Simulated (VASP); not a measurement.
# KCaCl3 (Pmmm) in VASP: notebook, part 2 of 2

VASP 6.6.1. The steps go on from the part before.

## 3. Single point, PBEsol (strain +0.0225 x Voigt [1, -1, 0, 0, 0, 0])

File INCAR:

```
ALGO = Normal
EDIFF = 1E-6
ENCUT = 520
GGA = PS
ISIF = 2
ISMEAR = 0
LASPH = True
LCHARG = False
LREAL = False
LWAVE = False
NBANDS = 28
NELM = 100
PREC = Accurate
SIGMA = 0.05
```

File KPOINTS:

```
k-points
0
Gamma
  4 4 4
```

File POSCAR:

```
KCaCl3
1.0
    5.4251450332      0.0000000000      0.0000000000
    0.0000000000      5.1863855940      0.0000000000
    0.0000000000      0.0000000000      5.3057653136
K Ca Cl
1 1 3
Direct
    0.0000000000      0.0000000000      0.0000000000
    0.5000000000      0.5000000000      0.5000000000
    0.0000000000      0.5000000000      0.5000000000
    0.5000000000      0.0000000000      0.5000000000
    0.5000000000      0.5000000000      0.0000000000
```

Potentials or basis: VASP PAW PBE potentials, release 64 (K_sv, Ca_sv, Cl).

Started as:

```bash
> cat potpaw_PBE.64/K_sv/POTCAR potpaw_PBE.64/Ca_sv/POTCAR potpaw_PBE.64/Cl/POTCAR > POTCAR
> mpirun -np 1 vasp_std > vasp.out
```

OUTCAR:

```text
EDIFF = 1E-6
   ENCUT = 520
   GGA = PS
   ISIF = 2
   ISMEAR = 0
   LASPH = True
   LREAL = False
   NELM = 100
   PREC = Accurate

 ion  position               nearest neighbor table
   1  0.000  0.000  0.000-
   2  0.500  0.500  0.500-   4 2.59   4 2.59   5 2.65   5 2.65   3 2.71   3 2.71
   3  0.000  0.500  0.500-   2 2.71   2 2.71
   4  0.500  0.000  0.500-   2 2.59   2 2.59
   5  0.500  0.500  0.000-   2 2.65   2 2.65

  LATTYP: Found a simple orthorhombic cell.
 ALAT       =     5.1863855940
 B/A-ratio  =     1.0230179028
 C/A-ratio  =     1.0460358056

  Lattice vectors:

 A1 = (   0.0000000000,   5.1863855940,   0.0000000000)
 A2 = (   0.0000000000,   0.0000000000,   5.3057653136)
 A3 = (   5.4251450332,   0.0000000000,   0.0000000000)

Analysis of symmetry for initial positions (statically):
=====================================================================
 Subroutine PRICEL returns:
 Original cell was already a primitive cell.

 Routine SETGRP: Setting up the symmetry group for a
 simple orthorhombic supercell.

 Subroutine GETGRP returns: Found  8 space group operations
 (whereof  8 operations were pure point group operations)
 out of a pool of  8 trial point group operations.

The static configuration has the point symmetry D_2h.

Analysis of symmetry for dynamics (positions and initial velocities):
=====================================================================
 Subroutine PRICEL returns:
 Original cell was already a primitive cell.

 Routine SETGRP: Setting up the symmetry group for a
 simple orthorhombic supercell.

 Subroutine GETGRP returns: Found  8 space group operations
 (whereof  8 operations were pure point group operations)
 out of a pool of  8 trial point group operations.

The dynamic configuration has the point symmetry D_2h.

 Subroutine INISYM returns: Found  8 space group operations
 (whereof  8 operations are pure point group operations),
 and found     1 'primitive' translations

----------------------------------------------------------------------------------------

                                     Primitive cell

  volume of cell :     149.2878

  direct lattice vectors                    reciprocal lattice vectors
     5.425145033  0.000000000  0.000000000     0.184326869  0.000000000  0.000000000
     0.000000000  5.186385594  0.000000000     0.000000000  0.192812505  0.000000000
     0.000000000  0.000000000  5.305765314     0.000000000  0.000000000  0.188474224

  length of vectors
     5.425145033  5.186385594  5.305765314     0.184326869  0.192812505  0.188474224

  position of ions in fractional coordinates (direct lattice)
     0.000000000  0.000000000  0.000000000
     0.500000000  0.500000000  0.500000000
     0.000000000  0.500000000  0.500000000
     0.500000000  0.000000000  0.500000000
     0.500000000  0.500000000  0.000000000

  ion indices of the primitive-cell ions
   primitive index   ion index
                 1           1
                 2           2
                 3           3
                 4           4
                 5           5

[... 22 lines left out ...]
 ===========================================

 Found     27 irreducible k-points:

 Following reciprocal coordinates:
            Coordinates               Weight
  0.000000  0.000000  0.000000      1.000000
  0.250000  0.000000  0.000000      2.000000
  0.500000  0.000000  0.000000      1.000000
  0.000000  0.250000  0.000000      2.000000
  0.250000  0.250000  0.000000      4.000000
  0.500000  0.250000  0.000000      2.000000
[... 16 lines left out ...]
  0.250000  0.250000  0.500000      4.000000
  0.500000  0.250000  0.500000      2.000000
 [... further k-points ...]
   k-points           NKPTS =     27   k-points in BZ     NKDIM =     27   number of bands    NBANDS=     28
   number of dos      NEDOS =    301   number of ions     NIONS =      5
   total plane-waves  NPLWV =  64000
   dimension x,y,z NGX =    40 NGY =   40 NGZ =   40
   dimension x,y,z NGXF=    80 NGYF=   80 NGZF=   80
   ions per type =               1   1   3
   NGX,Y,Z   is equivalent  to a cutoff of  12.26, 12.82, 12.53 a.u.
   NGXF,Y,Z  is equivalent  to a cutoff of  24.51, 25.64, 25.07 a.u.
 SYSTEM =  unknown system
   PREC   = accura    normal or accurate (medium, high low for compatibility)
   ISTART =      0    job   : 0-new  1-cont  2-samecut
   ICHARG =      2    charge: 1-file 2-atom 10-const
   ISPIN  =      1    spin polarized calculation?
   LNONCOLLINEAR =      F non collinear calculations
   LSORBIT =      F    spin-orbit coupling
   LASPH  =      T    aspherical Exc in radial PAW
   ENCUT  =  520.0 eV  38.22 Ry    6.18 a.u.  10.09  9.64  9.87*2*pi/ulx,y,z
   NELM   =    100;   NELMIN=  2; NELMDL= -5     # of ELM steps
   EDIFF  = 0.1E-05   stopping-criterion for ELM
   LREAL  =      F    real-space projection
   EDIFFG = 0.1E-04   stopping-criterion for IOM
   NSW    =      0    number of steps for IOM
   IBRION =     -1    ionic relax: 0-MD 1-quasi-New 2-CG
   NFREE  =      0    steps in history (QN), initial steepest desc. (CG)
   ISIF   =      2    stress and relaxation
   ISYM   =      2    0-nonsym 1-usesym 2-fastsym
   POTIM  = 0.5000    time-step for ionic-motion
   TEBEG  =    0.0;   TEEND  =   0.0 temperature during run
   PSTRESS=    0.0 pullay stress
   NELECT =      40.0000    total number of electrons
   NUPDOWN=      -1.0000    fix difference up-down
   EMIN   =  10.00;   EMAX   =-10.00  energy-range for DOS
   EFERMI =   0.00;   METHOD = LEGACY
   ISMEAR =     0;   SIGMA  =   0.05  broadening in eV -4-tet -1-fermi 0-gaus
   EFERMI_NEDOS =   21; number of points for ismear=-14 and -15
   IALGO  =     38    algorithm
   IMIX   =      4    mixing-type and parameters
     AMIX     =   0.40;   BMIX     =  1.00
     AMIX_MAG =   1.60;   BMIX_MAG =  1.00
  volume/ion in A,a.u.               =      29.86       201.49
  Fermi-wavevector in a.u.,A,eV,Ry     =   1.055407  1.994431 15.155320  1.113885
  Thomas-Fermi vector in A             =   2.190604
   LORBIT       =      0    0 simple, 1 ext, 2 COOP (PROOUT), +10 PAW based schemes
   GGA     = PS    functional components
   LHFCALC =     F    Hartree Fock is set to
   AEXX    =    0.0000 exact exchange contribution
   IVDW    =     0    specifies the selected vdW correction
   LEPSILON=     F    determine dielectric tensor
   LRPA    =     F    only Hartree local field effects (RPA)
 non-spin polarized calculation
 Gauss-broadening in eV      SIGMA  =   0.05
  energy-cutoff  :      520.00
  volume of cell :      149.29
 maximum number of plane-waves:      4060
   NGX = 21   NGY = 19   NGZ = 19

 number of electron      40.0000000 magnetization

 Free energy of the ion-electron system (eV)
  ---------------------------------------------------
  ext. energy  EPLUGINS =         0.00000000
  ---------------------------------------------------
  free energy    TOTEN  =       -20.20367044 eV

  energy without entropy =      -20.20367044  energy(sigma->0) =      -20.20367044

 E-fermi :  -0.5413     XC(G=0):  -7.9233

 val. band max:       -0.8998306026   @ k =   0.5000   0.5000   0.5000
 cond. band min:       3.8083601885   @ k =   0.0000   0.0000   0.0000
 fundamental gap:      4.7081907911
 Fermi energy:        -0.5412913342

 k-point     1 :       0.0000    0.0000    0.0000
  band No.  band energies     occupation
      1     -38.6248      2.00000
      2     -29.0494      2.00000
      3     -19.8179      2.00000
      4     -19.7962      2.00000
      5     -19.7824      2.00000
      6     -13.8956      2.00000
[... 733 lines left out ...]
     27       7.0784      0.00000
     28       7.7469      0.00000

 [... further k-points ...]

------------------------ aborting loop because EDIFF is reached ----------------------------------------

  FORCE on cell =-STRESS in cart. coord.  units (eV):
  Direction    XX          YY          ZZ          XY          YZ          ZX
  --------------------------------------------------------------------------------------
  -------------------------------------------------------------------------------------
  Total       -0.9419282      1.3461889      0.0608858      0.0000000      0.0000000      0.0000000
  in kB      -10.1089064     14.4474893      0.6534350      0.0000000      0.0000000      0.0000000
  external PRESSURE =       1.6640060 kB  Pullay stress =       0.0000000 kB

 VOLUME and BASIS-vectors are now :
 -----------------------------------------------------------------------------
  energy-cutoff  :      520.00
  volume of cell :      149.29
      direct lattice vectors                 reciprocal lattice vectors
     5.425145033  0.000000000  0.000000000     0.184326869  0.000000000  0.000000000
     0.000000000  5.186385594  0.000000000     0.000000000  0.192812505  0.000000000
     0.000000000  0.000000000  5.305765314     0.000000000  0.000000000  0.188474224

 POSITION                                       TOTAL-FORCE (eV/Angst)
 -----------------------------------------------------------------------------------
      0.00000      0.00000      0.00000         0.000000      0.000000      0.000000
      2.71257      2.59319      2.65288         0.000000      0.000000      0.000000
      0.00000      2.59319      2.65288         0.000000      0.000000      0.000000
      2.71257      0.00000      2.65288         0.000000      0.000000      0.000000
      2.71257      2.59319      0.00000         0.000000      0.000000      0.000000
 -----------------------------------------------------------------------------------
    total drift:                                0.000000      0.000000     -0.000000

  FREE ENERGIE OF THE ION-ELECTRON SYSTEM (eV)
  ---------------------------------------------------
  free  energy   TOTEN  =       -20.2036704446 eV

  energy  without entropy=      -20.2036704446  energy(sigma->0) =      -20.20367044
```

OSZICAR:

```text
N       E                     dE             d eps       ncg     rms          rms(c)
DAV:   1     0.334249453144E+03    0.33425E+03   -0.18570E+04  1512   0.129E+03
DAV:   2     0.597086558331E+01   -0.32828E+03   -0.31937E+03  1924   0.322E+02
DAV:   3    -0.199289104965E+02   -0.25900E+02   -0.25805E+02  2192   0.844E+01
DAV:   4    -0.207442350842E+02   -0.81532E+00   -0.81330E+00  2692   0.135E+01
DAV:   5    -0.207687915878E+02   -0.24557E-01   -0.24555E-01  2212   0.139E+00    0.498E+00
DAV:   6    -0.203118327935E+02    0.45696E+00   -0.80232E-01  1752   0.339E+00    0.339E+00
DAV:   7    -0.202102507129E+02    0.10158E+00   -0.31780E-01  2128   0.248E+00    0.154E+00
DAV:   8    -0.202029230317E+02    0.73277E-02   -0.53163E-02  2356   0.131E+00    0.236E-01
DAV:   9    -0.202034442981E+02   -0.52127E-03   -0.42873E-03  2152   0.409E-01    0.117E-01
DAV:  10    -0.202036704969E+02   -0.22620E-03   -0.97338E-04  1980   0.179E-01    0.360E-02
DAV:  11    -0.202036648816E+02    0.56152E-05   -0.11722E-04  2320   0.621E-02    0.138E-02
DAV:  12    -0.202036696825E+02   -0.48009E-05   -0.13338E-05  2204   0.184E-02    0.443E-03
DAV:  13    -0.202036704446E+02   -0.76207E-06   -0.11109E-06  1632   0.623E-03
   1 F= -.20203670E+02 E0= -.20203670E+02  d E =-.318500E-25
```

stdout:

```text
POSCAR found type information on POSCAR K CaCl
 POSCAR found :  3 types and       5 ions
 scaLAPACK will be used
 -----------------------------------------------------------------------------
|                                                                             |
|                                                                             |
|     You enforced a specific xc type in the INCAR file but a different       |
|     I HOPE YOU KNOW WHAT YOU ARE DOING!                                     |
|                                                                             |
 -----------------------------------------------------------------------------

 LDA part: xc-table for (Slater+PW92), standard interpolation
 POSCAR, INCAR and KPOINTS ok, starting setup
 FFT: planning ... GRIDC
 FFT: planning ... GRID_SOFT
 FFT: planning ... GRID
 WAVECAR not read
 entering main loop
```

It took 48 s on 1 thread of AMD EPYC 9R45 (Zen 5), shared host; peak memory 0.27 GiB.

What came out:

| Property | Result |
| --- | --- |
| Free energy | -20.2037 eV |
| Pressure | 0.2 GPa |
| Band gap on the k mesh | 4.71 eV (least direct gap 5.01 eV) |

Caveat: the cell differs from its parent crystal (strain +0.0225 x Voigt [1, -1, 0, 0, 0, 0]); the PAW data sets were made with another functional, which shifts forces and pressure a little. A k mesh can miss the band edges.

## 4. Single point, PBEsol (strain +0.0075 x Voigt [1, -1, 0, 0, 0, 0])

File INCAR:

```
SYSTEM = KCaCl3
ALGO     = Normal         ! electronic algorithm
EDIFF    = 1E-7           ! SCF threshold, eV
ENCUT    = 520            ! plane-wave cutoff, eV
GGA      = PS             ! functional
ISIF     = 2              ! what is computed and relaxed
ISMEAR   = 0              ! smearing method
LASPH    = .True.         ! aspherical terms in the spheres
LCHARG   = .False.        ! write CHGCAR
LREAL    = .False.        ! projectors in reciprocal space
LWAVE    = .False.        ! write WAVECAR
NBANDS   = 28             ! bands
NELM     = 100            ! most SCF steps
PREC     = Accurate       ! precision mode
SIGMA    = 0.05           ! smearing width, eV
```

File KPOINTS:

```
k-points
0
Gamma
  4 4 4
  0 0 0
```

POSCAR, as its differences from that of step 3:

```diff
@@ -2,4 +2,4 @@
 1.0
-    5.4251450332      0.0000000000      0.0000000000
-    0.0000000000      5.1863855940      0.0000000000
+    5.3455585535      0.0000000000      0.0000000000
+    0.0000000000      5.2659720737      0.0000000000
     0.0000000000      0.0000000000      5.3057653136
```

Started as:

```bash
> cat potpaw_PBE.64/K_sv/POTCAR potpaw_PBE.64/Ca_sv/POTCAR potpaw_PBE.64/Cl/POTCAR > POTCAR
> mpirun -np 1 vasp_std > vasp.out
```

It took 59 s on 1 thread of AMD EPYC 9R45 (Zen 5), shared host; peak memory 0.27 GiB.

The run converged. Its results:

```yaml
Free_energy: -20.2265 eV
Pressure: 0.1 GPa
Band_gap_on_the_k_mesh: 4.73 eV (least direct gap 5.02 eV)
```

Stress tensor (GPa, compression positive):
```
-0.33  0.00  0.00
 0.00  0.48  0.00
 0.00  0.00  0.06
```

Levels at points of the mesh, in eV from the valence-band top:
```
           k point  band 17  band 18  band 19  band 20  band 21  band 22  band 23  band 24
(0.00, 0.00, 0.00)    -0.56    -0.29    -0.29    -0.29     4.73     5.55     5.55     5.55
(0.50, 0.00, 0.00)    -0.91    -0.73    -0.40    -0.39     5.72     6.58     6.69     6.72
(0.00, 0.50, 0.00)    -0.96    -0.73    -0.40    -0.40     5.74     6.64     6.65     6.80
(0.50, 0.50, 0.00)    -0.94    -0.91    -0.91    -0.02     6.80     6.87     7.25     7.34
(0.00, 0.00, 0.50)    -0.93    -0.73    -0.40    -0.40     5.73     6.62     6.66     6.76
(0.50, 0.00, 0.50)    -0.93    -0.92    -0.92    -0.03     6.79     6.82     7.31     7.32
(0.00, 0.50, 0.50)    -0.97    -0.89    -0.89    -0.01     6.84     6.88     7.20     7.36
(0.50, 0.50, 0.50)    -1.45    -0.02    -0.01     0.00     6.30     7.34     7.34     7.35
```

Caveat: the cell differs from its parent crystal (strain +0.0075 x Voigt [1, -1, 0, 0, 0, 0]); the PAW data sets were made with another functional, which shifts forces and pressure a little.

## 5. Overview

```csv
cell,gap on the mesh (eV),pressure (GPa)
"a = 5.385, b = 5.226, c = 5.306 Å, 5 atoms",4.72,0.1
"a = 5.425, b = 5.186, c = 5.306 Å, 5 atoms",4.71,0.2
"a = 5.346, b = 5.266, c = 5.306 Å, 5 atoms",4.73,0.1
```

Alike in all rows: task single point; level PBEsol; potentials or basis VASP PAW PBE potentials, release 64 (K_sv, Ca_sv, Cl); no spin polarisation; k mesh 4 × 4 × 4; cutoff (eV) 520; smearing gaussian 0.05 eV.

Caveats: the PAW data sets were made with another functional, which shifts forces and pressure a little.

Total energies depend on the potentials used, so only differences within one code and one set of settings carry meaning.
